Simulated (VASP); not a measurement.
# MgO (P1) in VASP: a series of runs

One crystal, MgO, is run at these levels: PBE; tasks: single point, molecular dynamics.

Everything below comes from runs of VASP 6.6.1. Logs are shortened: lines on timing, memory, paths and dates and some standing lists are left out, and cuts for length are marked.

## (1) Starting point

The typed cell holds 16 atoms: a = 5.568 Å, b = 5.568 Å, c = 5.568 Å, α = 60.00°, β = 60.00°, γ = 60.00°.

## (2) Single point, PBE

Input file INCAR:

```
SYSTEM = MgO
PREC = Accurate
ENCUT = 520
EDIFF = 1E-6
ISMEAR = -1
SIGMA = 0.05
LREAL = Auto
LASPH = .TRUE.
NELM = 100
ALGO = Normal
ISIF = 2
LWAVE = .FALSE.
LCHARG = .FALSE.
GGA = PE
NBANDS = 46
```

Input file KPOINTS:

```
Automatic mesh
0
G
  2 2 2
  0 0 0
```

Input file POSCAR:

```
MgO
1.0
    0.0000000000      3.9370000000      3.9370000000
    3.9370000000      0.0000000000      3.9370000000
    3.9370000000      3.9370000000      0.0000000000
Mg O
8 8
Direct
   -0.0161163322      0.0107315215      0.0218567437
    0.0215773432     -0.0073279147      0.4957962916
    0.0106172212      0.4967233934     -0.0045466091
   -0.0093345187      0.5099949200      0.4819786640
    0.5245872492     -0.0300228600     -0.0122682245
    0.4836550673      0.0221361443      0.5080137160
    0.4910210820      0.4824358649      0.0015621031
    0.5068072136      0.5012954026      0.4880111760
    0.2598044196      0.2706756414      0.2189103378
    0.2432689865      0.2543688087      0.7614808230
    0.2311277623      0.7332613665      0.2916306833
    0.2816611633      0.7730251461      0.7468884938
    0.7402082804      0.2658369317      0.2410972822
    0.7525908052      0.2216281433      0.7459613919
    0.7040005080      0.7681610363      0.2723774448
    0.7678435357      0.7343662687      0.7514351029
```

Potentials or basis: VASP PAW PBE potentials, release 64 (Mg, O).

On the command line:

```console
$ cat potpaw_PBE.64/Mg/POTCAR potpaw_PBE.64/O/POTCAR > POTCAR
$ mpirun -np 1 vasp_std > vasp.out
```

OUTCAR:

```text
SYSTEM = MgO
   PREC = Accurate
   ENCUT = 520
   EDIFF = 1E-6
   ISMEAR = -1
   LREAL = Auto
   LASPH = .TRUE.
   NELM = 100
   ISIF = 2
   GGA = PE

 ion  position               nearest neighbor table
   1  0.984  0.011  0.022-  13 1.87  10 1.98  14 2.01  12 2.03  11 2.04  15 2.06   4 2.68   7 2.69
                             2 2.70   3 2.71   6 2.75   5 2.78   5 2.82   6 2.82   3 2.86   2 2.88
   2  0.022  0.993  0.496-  11 1.84  14 1.89  16 2.02  12 2.02   9 2.04  13 2.11   6 2.69   1 2.70
                             8 2.72   5 2.76   4 2.76   3 2.77   3 2.80   4 2.82   5 2.82   8 2.85
   3  0.011  0.497  0.995-   9 1.86  10 1.88  16 1.92  13 1.98  12 2.16  15 2.17   7 2.65   5 2.67
                             4 2.69   1 2.71   2 2.77   8 2.77   8 2.79   2 2.80   1 2.86   4 2.88
   4  0.991  0.510  0.482-  11 1.84  16 1.95  15 1.97   9 1.98  14 2.08  10 2.10   1 2.68   3 2.69
                             8 2.70   7 2.73   6 2.74   2 2.76   2 2.82   7 2.84   6 2.84   8 2.87
   5  0.525  0.970  0.988-  15 1.86  16 1.86  14 1.89  10 2.01   9 2.10  11 2.10   6 2.65   3 2.67
                             8 2.70   2 2.76   7 2.77   1 2.78   7 2.80   1 2.82   2 2.82   8 2.87
   6  0.484  0.022  0.508-  12 1.78  10 1.91  15 1.93  13 1.97   9 2.03  16 2.08   5 2.65   8 2.68
                             2 2.69   7 2.70   4 2.74   1 2.75   1 2.82   4 2.84   7 2.88   2 2.88
   7  0.491  0.482  0.002-   9 1.74  12 1.86  13 1.93  14 2.03  16 2.08  11 2.13   3 2.65   1 2.69
                             6 2.70   4 2.73   8 2.77   5 2.77   5 2.80   8 2.81   4 2.84   6 2.88
   8  0.507  0.501  0.488-  15 1.84  11 1.87  13 1.90  14 1.99  10 2.01  12 2.10   6 2.68   5 2.70
                             4 2.70   2 2.72   7 2.77   3 2.77   3 2.79   7 2.81   2 2.85   4 2.87
   9  0.260  0.271  0.219-   7 1.74   3 1.86   4 1.98   6 2.03   2 2.04   5 2.10
  10  0.243  0.254  0.761-   3 1.88   6 1.91   1 1.98   5 2.01   8 2.01   4 2.10
  11  0.231  0.733  0.292-   2 1.84   4 1.84   8 1.87   1 2.04   5 2.10   7 2.13
  12  0.282  0.773  0.747-   6 1.78   7 1.86   2 2.02   1 2.03   8 2.10   3 2.16
  13  0.740  0.266  0.241-   1 1.87   8 1.90   7 1.93   6 1.97   3 1.98   2 2.11
  14  0.753  0.222  0.746-   5 1.89   2 1.89   8 1.99   1 2.01   7 2.03   4 2.08
  15  0.704  0.768  0.272-   8 1.84   5 1.86   6 1.93   4 1.97   1 2.06   3 2.17
  16  0.768  0.734  0.751-   5 1.86   3 1.92   4 1.95   2 2.02   7 2.08   6 2.08

  LATTYP: Found a face centered cubic cell.
 ALAT       =     7.8740000000

  Lattice vectors:

 A1 = (   0.0000000000,   3.9370000000,   3.9370000000)
 A2 = (   3.9370000000,   0.0000000000,   3.9370000000)
 A3 = (   3.9370000000,   3.9370000000,   0.0000000000)

Analysis of symmetry for initial positions (statically):
=====================================================================
 Subroutine PRICEL returns:
 Original cell was already a primitive cell.

 Routine SETGRP: Setting up the symmetry group for a
 face centered cubic supercell.

 Subroutine GETGRP returns: Found  1 space group operations
 (whereof  1 operations were pure point group operations)
 out of a pool of 48 trial point group operations.

The static configuration has the point symmetry C_1 .

Analysis of symmetry for dynamics (positions and initial velocities):
=====================================================================
 Subroutine PRICEL returns:
 Original cell was already a primitive cell.

 Routine SETGRP: Setting up the symmetry group for a
 face centered cubic supercell.

 Subroutine GETGRP returns: Found  1 space group operations
 (whereof  1 operations were pure point group operations)
 out of a pool of 48 trial point group operations.

The dynamic configuration has the point symmetry C_1 .

 Subroutine INISYM returns: Found  1 space group operations
 (whereof  1 operations are pure point group operations),
 and found     1 'primitive' translations

----------------------------------------------------------------------------------------

                                     Primitive cell

  volume of cell :     122.0468

  direct lattice vectors                    reciprocal lattice vectors
     0.000000000  3.937000000  3.937000000    -0.127000254  0.127000254  0.127000254
     3.937000000  0.000000000  3.937000000     0.127000254 -0.127000254  0.127000254
     3.937000000  3.937000000  0.000000000     0.127000254  0.127000254 -0.127000254

  length of vectors
     5.567758795  5.567758795  5.567758795     0.219970893  0.219970893  0.219970893

  position of ions in fractional coordinates (direct lattice)
     0.983883668  0.010731521  0.021856744
     0.021577343  0.992672085  0.495796292
     0.010617221  0.496723393  0.995453391
     0.990665481  0.509994920  0.481978664
[... 44 lines left out ...]
     0.063500127 -0.063500127  0.063500127     0.000000000  0.500000000  0.000000000
     0.063500127  0.063500127 -0.063500127     0.000000000  0.000000000  0.500000000

  Length of vectors
     0.109985446  0.109985446  0.109985446

  Shift w.r.t. Gamma in fractional coordinates (k-lattice)
     0.000000000  0.000000000  0.000000000

 Subroutine IBZKPT returns following result:
 ===========================================

 Found      8 irreducible k-points:

 Following reciprocal coordinates:
            Coordinates               Weight
  0.000000  0.000000  0.000000      1.000000
  0.500000  0.000000  0.000000      1.000000
  0.000000  0.500000  0.000000      1.000000
  0.000000  0.000000  0.500000      1.000000
  0.500000  0.500000  0.500000      1.000000
  0.500000  0.500000  0.000000      1.000000
  0.000000  0.500000  0.500000      1.000000
  0.500000  0.000000  0.500000      1.000000
   k-points           NKPTS =      8   k-points in BZ     NKDIM =      8   number of bands    NBANDS=     46
   number of dos      NEDOS =    301   number of ions     NIONS =     16
   total plane-waves  NPLWV =  74088
   dimension x,y,z NGX =    42 NGY =   42 NGZ =   42
   dimension x,y,z NGXF=    84 NGYF=   84 NGZF=   84
   ions per type =               8   8
   NGX,Y,Z   is equivalent  to a cutoff of  12.54, 12.54, 12.54 a.u.
   NGXF,Y,Z  is equivalent  to a cutoff of  25.08, 25.08, 25.08 a.u.
 SYSTEM =  MgO
   PREC   = accura    normal or accurate (medium, high low for compatibility)
   ISTART =      0    job   : 0-new  1-cont  2-samecut
   ICHARG =      2    charge: 1-file 2-atom 10-const
   ISPIN  =      1    spin polarized calculation?
   LNONCOLLINEAR =      F non collinear calculations
   LSORBIT =      F    spin-orbit coupling
   LASPH  =      T    aspherical Exc in radial PAW
   ENCUT  =  520.0 eV  38.22 Ry    6.18 a.u.  10.35 10.35 10.35*2*pi/ulx,y,z
   NELM   =    100;   NELMIN=  2; NELMDL= -5     # of ELM steps
   EDIFF  = 0.1E-05   stopping-criterion for ELM
   LREAL  =      T    real-space projection
   EDIFFG = 0.1E-04   stopping-criterion for IOM
   NSW    =      0    number of steps for IOM
   IBRION =     -1    ionic relax: 0-MD 1-quasi-New 2-CG
   NFREE  =      0    steps in history (QN), initial steepest desc. (CG)
   ISIF   =      2    stress and relaxation
   ISYM   =      2    0-nonsym 1-usesym 2-fastsym
   POTIM  = 0.5000    time-step for ionic-motion
   TEBEG  =    0.0;   TEEND  =   0.0 temperature during run
   PSTRESS=    0.0 pullay stress
   NELECT =      64.0000    total number of electrons
   NUPDOWN=      -1.0000    fix difference up-down
   EMIN   =  10.00;   EMAX   =-10.00  energy-range for DOS
   EFERMI =   0.00;   METHOD = LEGACY
   ISMEAR =    -1;   SIGMA  =   0.05  broadening in eV -4-tet -1-fermi 0-gaus
   EFERMI_NEDOS =   21; number of points for ismear=-14 and -15
   IALGO  =     38    algorithm
   IMIX   =      4    mixing-type and parameters
     AMIX     =   0.40;   BMIX     =  1.00
     AMIX_MAG =   1.60;   BMIX_MAG =  1.00
  volume/ion in A,a.u.               =       7.63        51.48
  Fermi-wavevector in a.u.,A,eV,Ry     =   1.320158  2.494738 23.712485  1.742818
  Thomas-Fermi vector in A             =   2.450005
   LORBIT       =      0    0 simple, 1 ext, 2 COOP (PROOUT), +10 PAW based schemes
   GGA     = PE    functional components
   LHFCALC =     F    Hartree Fock is set to
   AEXX    =    0.0000 exact exchange contribution
   IVDW    =     0    specifies the selected vdW correction
   LEPSILON=     F    determine dielectric tensor
   LRPA    =     F    only Hartree local field effects (RPA)
 non-spin polarized calculation
  energy-cutoff  :      520.00
  volume of cell :      122.05
 maximum number of plane-waves:      3306
 NGX is ok and might be reduce to    42
   NGX = 21   NGY = 21   NGZ = 21

 number of electron      63.9999990 magnetization

 Free energy of the ion-electron system (eV)
  ---------------------------------------------------
  ext. energy  EPLUGINS =         0.00000000
  ---------------------------------------------------
  free energy    TOTEN  =       -88.14986298 eV

  energy without entropy =      -88.14986298  energy(sigma->0) =      -88.14986298

 E-fermi :   6.1314     XC(G=0): -12.0662

 val. band max:        5.0293360382   @ k =   0.0000   0.0000   0.0000
 cond. band min:      11.5890181995   @ k =   0.0000   0.0000   0.0000
 fundamental gap:      6.5596821613
 Fermi energy:         6.1313500123

 k-point     1 :       0.0000    0.0000    0.0000
  band No.  band energies     occupation
      1     -13.5586      2.00000
      2     -11.8107      2.00000
      3     -11.7578      2.00000
      4     -11.6904      2.00000
      5     -11.6203      2.00000
      6     -11.2926      2.00000
[... 365 lines left out ...]
     43      17.5501      0.00000
     44      17.9565      0.00000
 [bands above 44 left out]

------------------------ aborting loop because EDIFF is reached ----------------------------------------

  FORCE on cell =-STRESS in cart. coord.  units (eV):
  Direction    XX          YY          ZZ          XY          YZ          ZX
  --------------------------------------------------------------------------------------
  -------------------------------------------------------------------------------------
  Total       47.6697255     44.9185123     50.3309408      0.0221484     -0.2263559      0.1393719
  in kB      625.7876576    589.6709145    660.7229485      0.2907548     -2.9715025      1.8296143
  external PRESSURE =     625.3938402 kB  Pullay stress =       0.0000000 kB

 VOLUME and BASIS-vectors are now :
 -----------------------------------------------------------------------------
  energy-cutoff  :      520.00
  volume of cell :      122.05
      direct lattice vectors                 reciprocal lattice vectors
     0.000000000  3.937000000  3.937000000    -0.127000254  0.127000254  0.127000254
     3.937000000  0.000000000  3.937000000     0.127000254 -0.127000254  0.127000254
     3.937000000  3.937000000  0.000000000     0.127000254  0.127000254 -0.127000254

 POSITION                                       TOTAL-FORCE (eV/Angst)
 -----------------------------------------------------------------------------------
      0.12830      3.95960      3.91580        -1.833208     -0.204745      0.137557
      5.86010      2.03690      3.99310         0.952492     -0.153251     -0.168284
      5.87470      3.96090      1.99740         0.641824     -1.064894      0.407483
      3.90540      5.79780      5.90810         0.756734      1.171883     -1.750759
      7.70750      5.95400      5.88410         1.866753     -1.465519     -0.787405
      2.08720      3.90420      1.99130        -0.642688      0.453719      1.559367
[... 8 lines left out ...]
      4.09660      3.84400      5.79590        -2.049619      1.688084      2.565024
      5.84960      5.98140      5.91420        -0.100705     -0.848542     -0.289626
 -----------------------------------------------------------------------------------
    total drift:                                0.003945      0.002640      0.001635

  FREE ENERGIE OF THE ION-ELECTRON SYSTEM (eV)
  ---------------------------------------------------
  free  energy   TOTEN  =       -88.1498629823 eV

  energy  without entropy=      -88.1498629822  energy(sigma->0) =      -88.14986298
```

It took 86 s on 1 thread of Intel Xeon Platinum 8259CL at 2.50GHz (Skylake/Cascade Lake), shared host; peak memory 0.26 GiB.

What came out:

| Quantity | Value |
| --- | --- |
| Free energy | -88.1499 eV |
| Pressure | 62.5 GPa |
| Largest force | 4.543 eV/Å |
| Band gap on the k mesh | 6.56 eV, direct |

Forces in eV/Å, atoms in the order of the input:
```
Mg  -1.833 -0.205  0.138
Mg   0.952 -0.153 -0.168
Mg   0.642 -1.065  0.407
Mg   0.757  1.172 -1.751
Mg   1.867 -1.466 -0.787
Mg  -0.643  0.454  1.559
Mg   0.075  0.597  3.941
Mg   1.145  1.080 -1.606
O    0.648  1.057 -4.001
O   -0.853 -0.113  0.062
O   -1.983 -1.979  2.380
O    0.056 -1.581 -4.259
O    0.052  1.221 -0.187
O    1.268  0.140  1.996
O   -2.050  1.688  2.565
O   -0.101 -0.849 -0.290
```

Levels at points of the mesh, in eV from the valence-band top:
```csv
k point,band 30,band 31,band 32,band 33,band 34,band 35
"(0.00, 0.00, 0.00)",-0.11,-0.08,0.00,6.56,8.76,8.89
"(0.50, 0.00, 0.00)",-0.56,-0.46,-0.41,8.66,8.85,10.23
"(0.00, 0.50, 0.00)",-0.54,-0.46,-0.32,8.51,8.74,10.25
"(0.00, 0.00, 0.50)",-0.74,-0.37,-0.26,8.54,8.83,10.08
"(0.50, 0.50, 0.50)",-0.52,-0.41,-0.39,8.48,8.81,10.14
"(0.50, 0.50, 0.00)",-0.82,-0.70,-0.67,9.53,9.84,10.61
"(0.00, 0.50, 0.50)",-0.79,-0.70,-0.58,9.51,9.95,10.42
"(0.50, 0.00, 0.50)",-0.82,-0.67,-0.62,9.47,9.95,10.45
```

Caveat: the k mesh is coarse (spacing up to 0.69 Å⁻¹), so the values aren't converged; the pressure on the cell as given is tens of GPa; forces of over 1 eV/Å show positions far from the minimum, so gaps and moduli don't describe the material at rest.

## (3) Single point, PBE

Input file INCAR:

```
PREC     = Accurate       # precision mode
ENCUT    = 520            # plane-wave cutoff, eV
EDIFF    = 1E-7           # SCF threshold, eV
ISMEAR   = -1             # smearing method
SIGMA    = 0.05           # smearing width, eV
LREAL    = Auto         
LASPH    = T              # aspherical terms in the spheres
NELM     = 100            # most SCF steps
ALGO     = Fast           # electronic algorithm
ISIF     = 2              # what is computed and relaxed
LWAVE    = F              # write WAVECAR
LCHARG   = F              # write CHGCAR
GGA      = PE             # functional
NBANDS   = 46             # bands
```

Input file KPOINTS:

```
Automatic mesh
0
Gamma
  2 2 2
```

Input file POSCAR:

```
MgO
1.0
    0.0000000000      3.9370000000      3.9370000000
    3.9370000000      0.0000000000      3.9370000000
    3.9370000000      3.9370000000      0.0000000000
Mg O
8 8
Direct
   -0.0027559055      0.0152781306     -0.0372999746
   -0.0221488443     -0.0173990348      0.5132080264
   -0.0140462281      0.4961645923      0.0233426467
    0.0366903734      0.4824358649      0.4983870968
    0.4813182626      0.0198755398      0.0140843282
    0.5155956312     -0.0141986284      0.5170688341
    0.5002159004      0.4872872746      0.0145161290
    0.4923037846      0.5195834392      0.5100584201
    0.2489839980      0.2625984252      0.2389001778
    0.2870840742      0.2211455423      0.7378333757
    0.2432435865      0.7539878080      0.2894462789
    0.2559563119      0.7604521209      0.7301498603
    0.7449072898      0.2406146812      0.2106680213
    0.7539878080      0.2688468377      0.7058293117
    0.7151892304      0.7845567691      0.2520955042
    0.7701041402      0.7244348489      0.7540259081
```

Potentials or basis: VASP PAW PBE potentials, release 64 (Mg, O).

On the command line:

```console
$ cat potpaw_PBE.64/Mg/POTCAR potpaw_PBE.64/O/POTCAR > POTCAR
$ mpirun -np 1 vasp_std > vasp.out
```

Run time: 100 s. Hardware: 1 thread of Intel Xeon Platinum 8259CL at 2.50GHz (Skylake/Cascade Lake), shared host; peak memory 0.26 GiB.

Results (log left out):

```
Free energy            : -87.3426 eV
Pressure               : 66.0 GPa
Largest force          : 4.988 eV/Å
Band gap on the k mesh : 6.52 eV, direct
```

Forces in eV/Å, atoms in the order of the input:
```
Mg   0.104  1.606 -0.844
Mg   1.030 -0.655  2.428
Mg  -0.187 -0.637  0.383
Mg   0.872 -1.691 -0.786
Mg  -1.927  0.149 -0.444
Mg  -1.452 -1.064  0.042
Mg   0.561 -3.238  1.621
Mg  -2.075 -0.477 -0.230
O    1.016 -0.051 -0.974
O    3.000 -0.900 -0.213
O   -4.005 -2.722  0.498
O    2.466  1.434 -1.714
O    2.151  4.343  1.178
O    0.629  2.221 -0.702
O   -3.302  2.103  0.987
O    1.119 -0.422 -1.231
```

Stress tensor (GPa, compression positive):
```
70.02 -1.41  0.77
-1.41 68.37  1.27
 0.77  1.27 59.64
```

Levels at points of the mesh, in eV from the valence-band top:
```tsv
k point	band 28	band 29	band 30	band 31	band 32	band 33	band 34	band 35	band 36	band 37
(0.00, 0.00, 0.00)	-0.95	-0.86	-0.16	-0.11	0.00	6.52	8.72	8.88	8.93	9.06
(0.50, 0.00, 0.00)	-1.19	-0.70	-0.57	-0.52	-0.33	8.52	8.67	10.02	10.32	10.49
(0.00, 0.50, 0.00)	-1.10	-0.74	-0.65	-0.46	-0.32	8.49	8.63	10.24	10.25	10.36
(0.00, 0.00, 0.50)	-1.20	-0.83	-0.66	-0.46	-0.29	8.57	8.76	10.09	10.44	10.52
(0.50, 0.50, 0.50)	-1.23	-0.65	-0.62	-0.51	-0.43	8.59	8.66	10.05	10.44	10.48
(0.50, 0.50, 0.00)	-1.05	-0.95	-0.81	-0.76	-0.54	9.36	9.68	10.08	10.83	10.98
(0.00, 0.50, 0.50)	-1.03	-0.96	-0.94	-0.75	-0.49	9.39	9.94	10.45	10.63	10.85
(0.50, 0.00, 0.50)	-1.00	-0.99	-0.93	-0.76	-0.54	9.42	9.80	10.06	10.59	10.78
```

Caveat: the k mesh is coarse (spacing up to 0.69 Å⁻¹), so the values aren't converged; the pressure on the cell as given is tens of GPa; forces of over 1 eV/Å show positions far from the minimum, so gaps and moduli don't describe the material at rest.

(Part 1 of 2 ends here.)
